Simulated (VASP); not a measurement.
# LaBeO3 (Pm-3m) in VASP: a series of runs

Runs on LaBeO3. Level: PBEsol. Tasks: single point.

All numbers are computed with VASP 6.6.1; they aren't measurements. Logs are shortened: lines on timing, memory, paths and dates and some standing lists are left out, and cuts for length are marked.

### 1 The cell of the first run

Symmetry: Pm-3m, No. 221, cubic system. The conventional cell has a = 3.708 Å, b = 3.708 Å, c = 3.708 Å, α = 90.00°, β = 90.00°, γ = 90.00°. La (site symmetry m-3m) has 12 O at 2.62 Å and 8 Be at 3.21 Å within 3.5 Å. Within 2.5 Å of Be (site symmetry m-3m) lie 6 O at 1.85 Å. Within 2.5 Å of O (site symmetry 4/mmm) lie 2 Be at 1.85 Å.

### 2 Single point, PBEsol

Input file INCAR:

```
PREC = Accurate
ENCUT = 600
EDIFF = 1E-6
ISMEAR = -1
SIGMA = 0.1
LREAL = F
LASPH = T
NELM = 200
ALGO = Normal
ISIF = 2
LWAVE = F
LCHARG = F
GGA = PS
NBANDS = 24
GGA_COMPAT = F
LMAXMIX = 6
```

Input file KPOINTS:

```
regular mesh
0
Gamma
  7 7 7
```

Input file POSCAR:

```
LaBeO3
1.0
    3.7076000000      0.0000000000      0.0000000000
    0.0000000000      3.7076000000      0.0000000000
    0.0000000000      0.0000000000      3.7076000000
La Be O
1 1 3
Direct
    0.0000000000      0.0000000000      0.0000000000
    0.5000000000      0.5000000000      0.5000000000
    0.5000000000      0.5000000000      0.0000000000
    0.5000000000      0.0000000000      0.5000000000
    0.0000000000      0.5000000000      0.5000000000
```

Potentials or basis: VASP PAW PBE potentials, release 64 (La, Be, O).

Started as:

```
$ cat potpaw_PBE.64/La/POTCAR potpaw_PBE.64/Be/POTCAR potpaw_PBE.64/O/POTCAR > POTCAR
$ mpirun -np 1 vasp_std > vasp.out
```

OUTCAR:

```text
PREC = Accurate
   ENCUT = 600
   EDIFF = 1E-6
   ISMEAR = -1
   LREAL = F
   LASPH = T
   NELM = 200
   ISIF = 2
   GGA = PS

 ion  position               nearest neighbor table
   1  0.000  0.000  0.000-   3 2.62   4 2.62   5 2.62   4 2.62   5 2.62   3 2.62   5 2.62   5 2.62
                             3 2.62   4 2.62   4 2.62   3 2.62
   2  0.500  0.500  0.500-   3 1.85   4 1.85   5 1.85   3 1.85   4 1.85   5 1.85
   3  0.500  0.500  0.000-   2 1.85   2 1.85   1 2.62   1 2.62   1 2.62   1 2.62
   4  0.500  0.000  0.500-   2 1.85   2 1.85   1 2.62   1 2.62   1 2.62   1 2.62
   5  0.000  0.500  0.500-   2 1.85   2 1.85   1 2.62   1 2.62   1 2.62   1 2.62

  LATTYP: Found a simple cubic cell.
 ALAT       =     3.7076000000

  Lattice vectors:

 A1 = (   3.7076000000,   0.0000000000,   0.0000000000)
 A2 = (   0.0000000000,   3.7076000000,   0.0000000000)
 A3 = (   0.0000000000,   0.0000000000,   3.7076000000)

Analysis of symmetry for initial positions (statically):
=====================================================================
 Subroutine PRICEL returns:
 Original cell was already a primitive cell.

 Routine SETGRP: Setting up the symmetry group for a
 simple cubic supercell.

 Subroutine GETGRP returns: Found 48 space group operations
[... 9 lines left out ...]

 Routine SETGRP: Setting up the symmetry group for a
 simple cubic supercell.

 Subroutine GETGRP returns: Found 48 space group operations
[... 11 lines left out ...]
                                     Primitive cell

  volume of cell :      50.9658

  direct lattice vectors                    reciprocal lattice vectors
     3.707600000  0.000000000  0.000000000     0.269716258  0.000000000  0.000000000
     0.000000000  3.707600000  0.000000000     0.000000000  0.269716258  0.000000000
     0.000000000  0.000000000  3.707600000     0.000000000  0.000000000  0.269716258

  length of vectors
     3.707600000  3.707600000  3.707600000     0.269716258  0.269716258  0.269716258

  position of ions in fractional coordinates (direct lattice)
     0.000000000  0.000000000  0.000000000
     0.500000000  0.500000000  0.500000000
     0.500000000  0.500000000  0.000000000
     0.500000000  0.000000000  0.500000000
     0.000000000  0.500000000  0.500000000

  ion indices of the primitive-cell ions
   primitive index   ion index
                 1           1
                 2           2
                 3           3
                 4           4
                 5           5

----------------------------------------------------------------------------------------

 KPOINTS: regular mesh

Automatic generation of k-mesh.
 Grid dimensions read from file:
 generate k-points for:    7    7    7

 Generating k-lattice:

  Cartesian coordinates                     Fractional coordinates (reciprocal lattice)
     0.038530894  0.000000000  0.000000000     0.142857143  0.000000000  0.000000000
     0.000000000  0.038530894  0.000000000     0.000000000  0.142857143  0.000000000
     0.000000000  0.000000000  0.038530894     0.000000000  0.000000000  0.142857143

  Length of vectors
     0.038530894  0.038530894  0.038530894

  Shift w.r.t. Gamma in fractional coordinates (k-lattice)
     0.000000000  0.000000000  0.000000000

 Subroutine IBZKPT returns following result:
 ===========================================

 Found     20 irreducible k-points:

 Following reciprocal coordinates:
            Coordinates               Weight
  0.000000  0.000000  0.000000      1.000000
  0.142857  0.000000  0.000000      6.000000
  0.285714  0.000000  0.000000      6.000000
  0.428571  0.000000  0.000000      6.000000
  0.142857  0.142857  0.000000     12.000000
  0.285714  0.142857  0.000000     24.000000
[... 12 lines left out ...]
  0.428571  0.428571  0.285714     24.000000
  0.428571  0.428571  0.428571      8.000000
   k-points           NKPTS =     20   k-points in BZ     NKDIM =     20   number of bands    NBANDS=     24
   number of dos      NEDOS =    301   number of ions     NIONS =      5
   total plane-waves  NPLWV =  27000
   dimension x,y,z NGX =    30 NGY =   30 NGZ =   30
   dimension x,y,z NGXF=    60 NGYF=   60 NGZF=   60
   ions per type =               1   1   3
   NGX,Y,Z   is equivalent  to a cutoff of  13.45, 13.45, 13.45 a.u.
   NGXF,Y,Z  is equivalent  to a cutoff of  26.90, 26.90, 26.90 a.u.
 SYSTEM =  unknown system
   PREC   = accura    normal or accurate (medium, high low for compatibility)
   ISTART =      0    job   : 0-new  1-cont  2-samecut
   ICHARG =      2    charge: 1-file 2-atom 10-const
   ISPIN  =      1    spin polarized calculation?
   LNONCOLLINEAR =      F non collinear calculations
   LSORBIT =      F    spin-orbit coupling
   LASPH  =      T    aspherical Exc in radial PAW
   ENCUT  =  600.0 eV  44.10 Ry    6.64 a.u.   7.40  7.40  7.40*2*pi/ulx,y,z
   NELM   =    200;   NELMIN=  2; NELMDL= -5     # of ELM steps
   EDIFF  = 0.1E-05   stopping-criterion for ELM
   LREAL  =      F    real-space projection
[... 7 lines left out ...]
   TEBEG  =    0.0;   TEEND  =   0.0 temperature during run
   PSTRESS=    0.0 pullay stress
   NELECT =      31.0000    total number of electrons
   NUPDOWN=      -1.0000    fix difference up-down
   EMIN   =  10.00;   EMAX   =-10.00  energy-range for DOS
   EFERMI =   0.00;   METHOD = LEGACY
   ISMEAR =    -1;   SIGMA  =   0.10  broadening in eV -4-tet -1-fermi 0-gaus
   EFERMI_NEDOS =   21; number of points for ismear=-14 and -15
   IALGO  =     38    algorithm
   IMIX   =      4    mixing-type and parameters
     AMIX     =   0.40;   BMIX     =  1.00
     AMIX_MAG =   1.60;   BMIX_MAG =  1.00
  volume/ion in A,a.u.               =      10.19        68.79
  Fermi-wavevector in a.u.,A,eV,Ry     =   1.387083  2.621207 26.177608  1.924000
  Thomas-Fermi vector in A             =   2.511338
   LORBIT       =      0    0 simple, 1 ext, 2 COOP (PROOUT), +10 PAW based schemes
   GGA     = PS    functional components
   LHFCALC =     F    Hartree Fock is set to
   AEXX    =    0.0000 exact exchange contribution
   IVDW    =     0    specifies the selected vdW correction
   LEPSILON=     F    determine dielectric tensor
   LRPA    =     F    only Hartree local field effects (RPA)
 non-spin polarized calculation
  energy-cutoff  :      600.00
  volume of cell :       50.97
 maximum number of plane-waves:      1743
 NGX is ok and might be reduce to    30
   NGX = 15   NGY = 15   NGZ = 15

 number of electron      30.9999984 magnetization

 Free energy of the ion-electron system (eV)
  ---------------------------------------------------
  ext. energy  EPLUGINS =         0.00000000
  ---------------------------------------------------
  free energy    TOTEN  =       -38.00472512 eV

  energy without entropy =      -37.86899695  energy(sigma->0) =      -37.93686103

 E-fermi :   6.8728     XC(G=0): -11.9783

 val. band max:        6.8511269126   @ k =   0.4286   0.4286   0.4286
 cond. band min:       6.8877828263   @ k =   0.4286   0.4286   0.2857
 fundamental gap:      0.0366559136
 Fermi energy:         6.8728389294

 k-point     1 :       0.0000    0.0000    0.0000
  band No.  band energies     occupation
      1     -23.0918      2.00000
      2     -10.8408      2.00000
      3      -8.7605      2.00000
      4      -8.7605      2.00000
      5      -6.6522      2.00000
      6      -6.6522      2.00000
[... 16 lines left out ...]
     23      12.6325      0.00000
     24      12.6325      0.00000

 k-point     2 :       0.1429    0.0000    0.0000
  band No.  band energies     occupation
      1     -23.0680      2.00000
      2     -10.9355      2.00000
      3      -9.0605      2.00000
      4      -8.7447      2.00000
      5      -6.6093      2.00000
      6      -6.6093      2.00000
[... 16 lines left out ...]
     23      12.5413      0.00000
     24      12.5413      0.00000

 k-point     3 :       0.2857    0.0000    0.0000
  band No.  band energies     occupation
      1     -23.0137      2.00000
      2     -11.1976      2.00000
      3      -9.4404      2.00000
      4      -8.7090      2.00000
      5      -6.5096      2.00000
      6      -6.5096      2.00000
[... 16 lines left out ...]
     23      12.4920      0.00000
     24      12.9507      0.00000

 k-point     4 :       0.4286    0.0000    0.0000
  band No.  band energies     occupation
      1     -22.9691      2.00000
      2     -11.4408      2.00000
      3      -9.5999      2.00000
      4      -8.6799      2.00000
      5      -6.4261      2.00000
      6      -6.4261      2.00000
[... 16 lines left out ...]
     23      12.4767      0.00000
     24      13.5061      0.00000

 k-point     5 :       0.1429    0.1429    0.0000
  band No.  band energies     occupation
      1     -23.0449      2.00000
      2     -10.9835      2.00000
      3      -9.2267      2.00000
      4      -8.8622      2.00000
      5      -6.5677      2.00000
      6      -6.3736      2.00000
[... 16 lines left out ...]
     23      12.4733      0.00000
     24      12.6690      0.00000

 k-point     6 :       0.2857    0.1429    0.0000
  band No.  band energies     occupation
      1     -22.9920      2.00000
      2     -11.1467      2.00000
      3      -9.6047      2.00000
      4      -8.8486      2.00000
      5      -6.4711      2.00000
      6      -6.3209      2.00000
[... 16 lines left out ...]
     23      12.4526      0.00000
     24      13.0746      0.00000
[... 271 lines left out ...]
 k-point    17 :       0.2857    0.2857    0.2857
  band No.  band energies     occupation
      1     -22.8786      2.00000
      2     -10.8367      2.00000
      3      -9.6301      2.00000
      4      -9.6301      2.00000
      5      -6.6287      2.00000
      6      -6.6287      2.00000
[... 16 lines left out ...]
     23      12.5803      0.00000
     24      14.0503      0.00000

 k-point    18 :       0.4286    0.2857    0.2857
  band No.  band energies     occupation
      1     -22.8423      2.00000
      2     -10.6506      2.00000
      3     -10.0176      2.00000
      4      -9.3852      2.00000
      5      -6.9902      2.00000
      6      -6.4919      2.00000
[... 16 lines left out ...]
     23      12.5107      0.00000
     24      14.3675      0.00000

 k-point    19 :       0.4286    0.4286    0.2857
  band No.  band energies     occupation
      1     -22.8084      2.00000
      2     -10.3019      2.00000
      3     -10.0214      2.00000
      4      -9.5877      2.00000
      5      -7.0563      2.00000
      6      -6.7726      2.00000
[... 16 lines left out ...]
     23      12.4671      0.00000
     24      14.0428      0.00000

 k-point    20 :       0.4286    0.4286    0.4286
  band No.  band energies     occupation
      1     -22.7768      2.00000
      2      -9.9779      2.00000
      3      -9.7135      2.00000
      4      -9.7135      2.00000
      5      -7.2768      2.00000
      6      -7.2768      2.00000
[... 16 lines left out ...]
     23      12.5548      0.00000
     24      13.5320      0.00000

------------------------ aborting loop because EDIFF is reached ----------------------------------------

  FORCE on cell =-STRESS in cart. coord.  units (eV):
  Direction    XX          YY          ZZ          XY          YZ          ZX
  --------------------------------------------------------------------------------------
  -------------------------------------------------------------------------------------
  Total       -2.2975293     -2.2975293     -2.2975293      0.0000000      0.0000000     -0.0000000
  in kB      -72.2259109    -72.2259109    -72.2259109      0.0000000      0.0000000     -0.0000000
  external PRESSURE =     -72.2259109 kB  Pullay stress =       0.0000000 kB

 VOLUME and BASIS-vectors are now :
 -----------------------------------------------------------------------------
  energy-cutoff  :      600.00
  volume of cell :       50.97
      direct lattice vectors                 reciprocal lattice vectors
     3.707600000  0.000000000  0.000000000     0.269716258  0.000000000  0.000000000
     0.000000000  3.707600000  0.000000000     0.000000000  0.269716258  0.000000000
     0.000000000  0.000000000  3.707600000     0.000000000  0.000000000  0.269716258

 POSITION                                       TOTAL-FORCE (eV/Angst)
 -----------------------------------------------------------------------------------
      0.00000      0.00000      0.00000         0.000000      0.000000      0.000000
      1.85380      1.85380      1.85380         0.000000      0.000000      0.000000
      1.85380      1.85380      0.00000         0.000000      0.000000      0.000000
      1.85380      0.00000      1.85380         0.000000      0.000000      0.000000
      0.00000      1.85380      1.85380         0.000000      0.000000      0.000000
 -----------------------------------------------------------------------------------
    total drift:                                0.000000      0.000000     -0.000000

  FREE ENERGIE OF THE ION-ELECTRON SYSTEM (eV)
  ---------------------------------------------------
  free  energy   TOTEN  =       -38.0047251231 eV

  energy  without entropy=      -37.8689969459  energy(sigma->0) =      -37.93686103
```

Wall time 76 s (1 thread of Intel Xeon 8259CL, shared host); peak memory 0.2 GiB.

What came out:

- Free energy: -38.0047 eV
- Pressure: -7.2 GPa

Caveat: the PAW data sets were made with another functional, which shifts forces and pressure a little; spin-orbit coupling is left out, which moves the levels of the heavy elements; an odd number of electrons without spin polarisation forces a metal; a magnetic or distorted state may lie lower.

### 3 Single point, PBEsol

Input file INCAR:

```
SYSTEM = LaBeO3
PREC = Accurate ; ENCUT = 600
EDIFF = 1E-6 ; ISMEAR = -1
SIGMA = 0.1 ; LREAL = .False.
LASPH = .True. ; NELM = 200
ALGO = Normal ; ISIF = 2
LWAVE = .False. ; LCHARG = .False.
GGA = PS ; NBANDS = 24
GGA_COMPAT = .False. ; LMAXMIX = 6
```

Input file KPOINTS:

```
regular mesh
0
Gamma
  7 7 7
  0 0 0
```

POSCAR is that of step 2.

Potentials or basis: VASP PAW PBE potentials, release 64 (La, Be, O).

Started as:

```
$ cat potpaw_PBE.64/La/POTCAR potpaw_PBE.64/Be/POTCAR potpaw_PBE.64/O/POTCAR > POTCAR
$ mpirun -np 1 vasp_std > vasp.out
```

Run time: 76 s. Hardware: 1 thread of Intel Xeon 8259CL, shared host; peak memory 0.2 GiB.

The run converged. Its results:

| Property | Result |
| --- | --- |
| Free energy | -38.0047 eV |
| Pressure | -7.2 GPa |

Levels at points of the mesh, in eV from the Fermi level:
```tsv
k point	band 13	band 14	band 15	band 16	band 17	band 18
(0.00, 0.00, 0.00)	-1.38	0.23	0.23	0.23	3.80	3.80
```

Caveat: the PAW data sets were made with another functional, which shifts forces and pressure a little; spin-orbit coupling is left out, which moves the levels of the heavy elements; an odd number of electrons without spin polarisation forces a metal; a magnetic or distorted state may lie lower.
